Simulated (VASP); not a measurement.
# EuCuSeF (P4/nmm) in VASP: single point with PBEsol

Aim: the single point of EuCuSeF with PBEsol.

Everything below comes from runs of VASP 6.6.1. Logs are shortened: lines on timing, memory, paths and dates and some standing lists are left out, and cuts for length are marked.

### Step 1. The cell of the first run

The structure is tetragonal, space group P4/nmm (No. 129). Conventional cell: a = 3.961 Å, b = 3.961 Å, c = 8.634 Å, α = 90.00°, β = 90.00°, γ = 90.00°. Eu (site symmetry 4mm) has 4 F at 2.46 Å and 4 Se at 3.11 Å within 3.3 Å. Within 3.3 Å of Cu (site symmetry -4m2) lie 4 Se at 2.49 Å and 4 Cu at 2.80 Å. Se (site symmetry 4mm) has 4 Cu at 2.49 Å and 4 Eu at 3.11 Å within 3.3 Å. Within 3.3 Å of F (site symmetry -4m2) lie 4 Eu at 2.46 Å and 4 F at 2.80 Å.

### Step 2. Single point, PBEsol, collinear spin, ferromagnetic start

Input file INCAR:

```
PREC = Accurate ; ENCUT = 520
EDIFF = 1E-7 ; ISMEAR = 0
SIGMA = 0.05 ; LREAL = Auto
LASPH = True ; NELM = 150
ALGO = Normal ; ISIF = 2
LWAVE = False ; LCHARG = False
ISPIN = 2 ; MAGMOM = 7.3 7.3 7.3 7.3 0 0 0 0 0 0 0 0 0 0 0 0
LORBIT = 11 ; LMAXMIX = 6
GGA = PS ; NBANDS = 100
KPAR = 2
```

Input file KPOINTS:

```
Automatic mesh
0
Gamma
  4 4 3
  0.5 0.5 0
```

Input file POSCAR:

```
EuCuSeF
1.0
   -3.9606888349     -3.9606888349      0.0000000000
    3.9606888349     -3.9606888349      0.0000000000
    0.0000000000      0.0000000000      8.6336896243
Eu Cu Se F
4 4 4 4
Direct
    0.2500000000      0.7500000000      0.3301916997
    0.7500000000      0.2500000000      0.3301916997
    0.2500000000      0.2500000000      0.6698083003
    0.7500000000      0.7500000000      0.6698083003
    0.0000000000      0.5000000000      0.0000000000
    0.5000000000      0.0000000000      0.0000000000
    1.0000000000      0.0000000000      0.0000000000
    0.5000000000      0.5000000000      0.0000000000
    0.2500000000      0.7500000000      0.8257070075
    0.7500000000      0.2500000000      0.8257070075
    0.7500000000      0.7500000000      0.1742929925
    0.2500000000      0.2500000000      0.1742929925
    0.0000000000      0.5000000000      0.5000000000
    0.5000000000      0.0000000000      0.5000000000
    0.0000000000      0.0000000000      0.5000000000
    0.5000000000      0.5000000000      0.5000000000
```

Potentials or basis: VASP PAW PBE potentials, release 64 (Eu, Cu, Se, F).

On the command line:

```console
> cat potpaw_PBE.64/Eu/POTCAR potpaw_PBE.64/Cu/POTCAR potpaw_PBE.64/Se/POTCAR potpaw_PBE.64/F/POTCAR > POTCAR
> mpirun -np 2 vasp_std > vasp.out
```

OUTCAR:

```text
PREC = Accurate
   ENCUT = 520
   EDIFF = 1E-7
   ISMEAR = 0
   LREAL = Auto
   LASPH = True
   NELM = 150
   ISIF = 2
   ISPIN = 2
   LORBIT = 11
   GGA = PS

 ion  position               nearest neighbor table
   1  0.250  0.750  0.330-  13 2.46  14 2.46  15 2.46  16 2.46  11 3.11  12 3.11  12 3.11  11 3.11

   2  0.750  0.250  0.330-  13 2.46  14 2.46  15 2.46  16 2.46  11 3.11  12 3.11  11 3.11  12 3.11

   3  0.250  0.250  0.670-  13 2.46  14 2.46  15 2.46  16 2.46   9 3.11  10 3.11   9 3.11  10 3.11
[... 26 lines left out ...]
 A1 = (  -3.9606888349,  -3.9606888349,   0.0000000000)
 A2 = (   3.9606888349,  -3.9606888349,   0.0000000000)
 A3 = (   0.0000000000,   0.0000000000,   8.6336896243)

Analysis of symmetry for initial positions (statically):
=====================================================================
 Subroutine PRICEL returns following result:

  LATTYP: Found a simple tetragonal cell.
 ALAT       =     3.9606888349
 C/A-ratio  =     2.1798454724
[... 12 lines left out ...]
 Subroutine GETGRP returns: Found 16 space group operations
 (whereof  8 operations were pure point group operations)
 out of a pool of 16 trial point group operations.

The static configuration has the point symmetry D_2d.
 The point group associated with its full space group is D_4h.

Analysis of symmetry for dynamics (positions and initial velocities):
=====================================================================
 Subroutine PRICEL returns following result:

  LATTYP: Found a simple tetragonal cell.
 ALAT       =     3.9606888349
 C/A-ratio  =     2.1798454724
[... 12 lines left out ...]
 Subroutine GETGRP returns: Found 16 space group operations
 (whereof  8 operations were pure point group operations)
 out of a pool of 16 trial point group operations.

The dynamic configuration has the point symmetry D_2d.
 The point group associated with its full space group is D_4h.

Analysis of structural, dynamic, and magnetic symmetry:
=====================================================================
 Subroutine PRICEL returns following result:

  LATTYP: Found a simple tetragonal cell.
 ALAT       =     3.9606888349
 C/A-ratio  =     2.1798454724
[... 12 lines left out ...]
 Subroutine GETGRP returns: Found 16 space group operations
 (whereof  8 operations were pure point group operations)
 out of a pool of 16 trial point group operations.

The overall configuration has the point symmetry D_2d.
 The point group associated with its full space group is D_4h.

 Subroutine INISYM returns: Found 16 space group operations
 (whereof  8 operations are pure point group operations),
 and found     2 'primitive' translations

----------------------------------------------------------------------------------------

                                     Primitive cell

  volume of cell :     135.4372

  direct lattice vectors                    reciprocal lattice vectors
    -3.960688835  0.000000000  0.000000000    -0.252481334  0.000000000  0.000000000
     0.000000000 -3.960688835  0.000000000     0.000000000 -0.252481334  0.000000000
     0.000000000  0.000000000  8.633689624     0.000000000  0.000000000  0.115825336

  length of vectors
     3.960688835  3.960688835  8.633689624     0.252481334  0.252481334  0.115825336

  position of ions in fractional coordinates (direct lattice)
     0.500000000  0.000000000  0.330191700
     0.000000000  0.500000000  0.669808300
     0.500000000  0.500000000  0.000000000
     0.000000000  0.000000000  0.000000000
     0.500000000  0.000000000  0.825707008
     0.000000000  0.500000000  0.174292992
     0.500000000  0.500000000  0.500000000
     0.000000000  0.000000000  0.500000000

  ion indices of the primitive-cell ions
   primitive index   ion index
                 1           1
                 2           3
                 3           5
                 4           7
                 5           9
                 6          11
                 7          13
                 8          15

----------------------------------------------------------------------------------------

 KPOINTS: Automatic mesh

Automatic generation of k-mesh.
 Grid dimensions read from file:
 generate k-points for:    4    4    3

 Generating k-lattice:

  Cartesian coordinates                     Fractional coordinates (reciprocal lattice)
    -0.031560167 -0.031560167  0.000000000     0.250000000  0.000000000  0.000000000
     0.031560167 -0.031560167  0.000000000     0.000000000  0.250000000  0.000000000
     0.000000000  0.000000000  0.038608445     0.000000000  0.000000000  0.333333333

  Length of vectors
     0.044632816  0.044632816  0.038608445

  Shift w.r.t. Gamma in fractional coordinates (k-lattice)
     0.500000000  0.500000000  0.000000000

 Subroutine IBZKPT returns following result:
 ===========================================

 Found      6 irreducible k-points:

 Following reciprocal coordinates:
            Coordinates               Weight
  0.125000  0.125000  0.000000      4.000000
  0.375000  0.125000  0.000000      8.000000
  0.375000  0.375000  0.000000      4.000000
  0.125000  0.125000  0.333333      8.000000
  0.375000  0.125000  0.333333     16.000000
  0.375000  0.375000  0.333333      8.000000
   k-points           NKPTS =      6   k-points in BZ     NKDIM =      6   number of bands    NBANDS=    100
   number of dos      NEDOS =    301   number of ions     NIONS =     16
   total plane-waves  NPLWV = 112896
   dimension x,y,z NGX =    42 NGY =   42 NGZ =   64
   dimension x,y,z NGXF=    84 NGYF=   84 NGZF=  128
   ions per type =               4   4   4   4
   NGX,Y,Z   is equivalent  to a cutoff of  12.47, 12.47, 12.32 a.u.
   NGXF,Y,Z  is equivalent  to a cutoff of  24.93, 24.93, 24.65 a.u.
 SYSTEM =  unknown system
   PREC   = accura    normal or accurate (medium, high low for compatibility)
   ISTART =      0    job   : 0-new  1-cont  2-samecut
   ICHARG =      2    charge: 1-file 2-atom 10-const
   ISPIN  =      2    spin polarized calculation?
   LNONCOLLINEAR =      F non collinear calculations
   LSORBIT =      F    spin-orbit coupling
   LASPH  =      T    aspherical Exc in radial PAW
   ENCUT  =  520.0 eV  38.22 Ry    6.18 a.u.  10.41 10.41 16.05*2*pi/ulx,y,z
   NELM   =    150;   NELMIN=  2; NELMDL= -5     # of ELM steps
   EDIFF  = 0.1E-06   stopping-criterion for ELM
   LREAL  =      T    real-space projection
   EDIFFG = 0.1E-05   stopping-criterion for IOM
   NSW    =      0    number of steps for IOM
   IBRION =     -1    ionic relax: 0-MD 1-quasi-New 2-CG
   NFREE  =      0    steps in history (QN), initial steepest desc. (CG)
   ISIF   =      2    stress and relaxation
   ISYM   =      2    0-nonsym 1-usesym 2-fastsym
   POTIM  = 0.5000    time-step for ionic-motion
   TEBEG  =    0.0;   TEEND  =   0.0 temperature during run
   PSTRESS=    0.0 pullay stress
   NELECT =     164.0000    total number of electrons
   NUPDOWN=      -1.0000    fix difference up-down
   EMIN   =  10.00;   EMAX   =-10.00  energy-range for DOS
   EFERMI =   0.00;   METHOD = LEGACY
   ISMEAR =     0;   SIGMA  =   0.05  broadening in eV -4-tet -1-fermi 0-gaus
   EFERMI_NEDOS =   21; number of points for ismear=-14 and -15
   IALGO  =     38    algorithm
   IMIX   =      4    mixing-type and parameters
     AMIX     =   0.40;   BMIX     =  1.00
     AMIX_MAG =   1.60;   BMIX_MAG =  1.00
  volume/ion in A,a.u.               =      16.93       114.25
  Fermi-wavevector in a.u.,A,eV,Ry     =   1.384948  2.617172 26.097078  1.918081
  Thomas-Fermi vector in A             =   2.509404
   LORBIT       =     11    0 simple, 1 ext, 2 COOP (PROOUT), +10 PAW based schemes
   GGA     = PS    functional components
   LHFCALC =     F    Hartree Fock is set to
   AEXX    =    0.0000 exact exchange contribution
   IVDW    =     0    specifies the selected vdW correction
   LEPSILON=     F    determine dielectric tensor
   LRPA    =     F    only Hartree local field effects (RPA)
 spin polarized calculation
 Gauss-broadening in eV      SIGMA  =   0.05
  energy-cutoff  :      520.00
  volume of cell :      270.87
 maximum number of plane-waves:      7319
 NGX is ok and might be reduce to    42
   NGX = 21   NGY = 21   NGZ = 33

 number of electron     163.9999974 magnetization      27.9999976

 Free energy of the ion-electron system (eV)
  ---------------------------------------------------
  ext. energy  EPLUGINS =         0.00000000
  ---------------------------------------------------
  free energy    TOTEN  =      -119.30137604 eV

  energy without entropy =     -119.30137603  energy(sigma->0) =     -119.30137603

 E-fermi :   6.1866     XC(G=0): -11.0577

 val. band max:        5.9967979248   @ k =   0.3750   0.1250   0.0000
 cond. band min:       6.3616403157   @ k =   0.1250   0.1250   0.0000
 fundamental gap:      0.3648423910
 Fermi energy:         6.1866130500

 spin component 1

 k-point     1 :       0.1250    0.1250    0.0000
  band No.  band energies     occupation
      1     -35.5859      1.00000
      2     -35.5613      1.00000
      3     -35.5507      1.00000
      4     -35.5507      1.00000
      5     -19.9540      1.00000
      6     -19.7889      1.00000
[... 571 lines left out ...]
     93       5.9548      1.00000
     94       5.9707      1.00000
 Fermi energy:         6.1866130500

 spin component 2

 k-point     1 :       0.1250    0.1250    0.0000
  band No.  band energies     occupation
      1     -32.5282      1.00000
      2     -32.4897      1.00000
      3     -32.4758      1.00000
      4     -32.4758      1.00000
      5     -19.8809      1.00000
      6     -19.7403      1.00000
[... 571 lines left out ...]
     93      10.5218      0.00000
     94      10.5953      0.00000
 [bands above 94 left out]

------------------------ aborting loop because EDIFF is reached ----------------------------------------

  FORCE on cell =-STRESS in cart. coord.  units (eV):
  Direction    XX          YY          ZZ          XY          YZ          ZX
  --------------------------------------------------------------------------------------
  -------------------------------------------------------------------------------------
  Total       -0.5321887     -0.5321887     -0.3776930      0.0000000      0.0000000      0.0000000
  in kB       -3.1478090     -3.1478090     -2.2339923      0.0000000      0.0000000      0.0000000
  external PRESSURE =      -2.8432034 kB  Pullay stress =       0.0000000 kB

 VOLUME and BASIS-vectors are now :
 -----------------------------------------------------------------------------
  energy-cutoff  :      520.00
  volume of cell :      270.87
      direct lattice vectors                 reciprocal lattice vectors
    -3.960688835 -3.960688835  0.000000000    -0.126240667 -0.126240667  0.000000000
     3.960688835 -3.960688835  0.000000000     0.126240667 -0.126240667  0.000000000
     0.000000000  0.000000000  8.633689624     0.000000000  0.000000000  0.115825336

 POSITION                                       TOTAL-FORCE (eV/Angst)
 -----------------------------------------------------------------------------------
      1.98034     -3.96069      2.85077         0.000000     -0.000000     -0.031777
     -1.98034     -3.96069      2.85077        -0.000000      0.000000     -0.031777
      0.00000     -1.98034      5.78292        -0.000000     -0.000000      0.031777
      0.00000     -5.94103      5.78292        -0.000000     -0.000000      0.031777
      1.98034     -1.98034      0.00000        -0.000000      0.000000      0.000000
     -1.98034     -1.98034      0.00000         0.000000      0.000000      0.000000
[... 8 lines left out ...]
      0.00000      0.00000      4.31684        -0.000000      0.000000      0.000000
      0.00000     -3.96069      4.31684         0.000000      0.000000      0.000000
 -----------------------------------------------------------------------------------
    total drift:                                0.000000     -0.000000     -0.000000

  FREE ENERGIE OF THE ION-ELECTRON SYSTEM (eV)
  ---------------------------------------------------
  free  energy   TOTEN  =      -119.3013760382 eV

  energy  without entropy=     -119.3013760263  energy(sigma->0) =     -119.30137603

 total charge

# of ion       s       p       d       f       tot
--------------------------------------------------
    1        2.019   5.743   0.292   6.731  14.785
    2        2.019   5.743   0.292   6.731  14.785
    3        2.019   5.743   0.292   6.731  14.785
    4        2.019   5.743   0.292   6.731  14.785
    5        0.355   0.347   9.271   0.000   9.973
    6        0.355   0.347   9.271   0.000   9.973
[... 8 lines left out ...]
   15        1.734   4.358   0.000   0.000   6.092
   16        1.734   4.358   0.000   0.000   6.092
--------------------------------------------------
tot         22.148  51.434  38.478  26.922 138.982

 magnetization (x)

# of ion       s       p       d       f       tot
--------------------------------------------------
    1       -0.012  -0.104   0.062   6.682   6.628
    2       -0.012  -0.104   0.062   6.682   6.628
    3       -0.012  -0.104   0.062   6.682   6.628
    4       -0.012  -0.104   0.062   6.682   6.628
    5        0.006   0.004  -0.002   0.000   0.007
    6        0.006   0.004  -0.002   0.000   0.007
[... 8 lines left out ...]
   15       -0.001  -0.013   0.000   0.000  -0.014
   16       -0.001  -0.013   0.000   0.000  -0.014
--------------------------------------------------
tot         -0.027  -0.533   0.271  26.727  26.437
```

It took 21 min on 2 MPI ranks of Intel Xeon Platinum 8559C (Emerald Rapids), shared host; peak memory 0.58 GiB.

What came out:

| Item | Value |
| --- | --- |
| Free energy | -119.3014 eV |
| Pressure | -0.3 GPa |
| Largest force | 0.066 eV/Å |
| Band gap on the k mesh | 0.36 eV |
| Net moment | 28.00 μB per cell |
| Site moments | Eu +6.63; Cu +0.01; Se -0.01; F -0.01 μB |
| Valence electrons inside the program's atomic spheres | Eu 14.79; Cu 9.97; Se 3.90; F 6.09 |

Forces on the atoms (eV/Å):
```
Eu   0.000  0.000 -0.032
Eu   0.000  0.000 -0.032
Eu   0.000  0.000  0.032
Eu   0.000  0.000  0.032
Cu   0.000  0.000  0.000
Cu   0.000  0.000  0.000
Cu   0.000  0.000  0.000
Cu   0.000  0.000  0.000
Se   0.000  0.000 -0.066
Se   0.000  0.000 -0.066
Se   0.000  0.000  0.066
Se   0.000  0.000  0.066
F    0.000  0.000  0.000
F    0.000  0.000  0.000
F    0.000  0.000  0.000
F    0.000  0.000  0.000
```

Caveat: the PAW data sets were made with another functional, which shifts forces and pressure a little; spin-orbit coupling is left out, which moves the levels of the heavy elements; a shifted mesh leaves out Γ, where band edges can lie; semilocal functionals describe open f shells poorly, which spoils levels, moments and volumes.
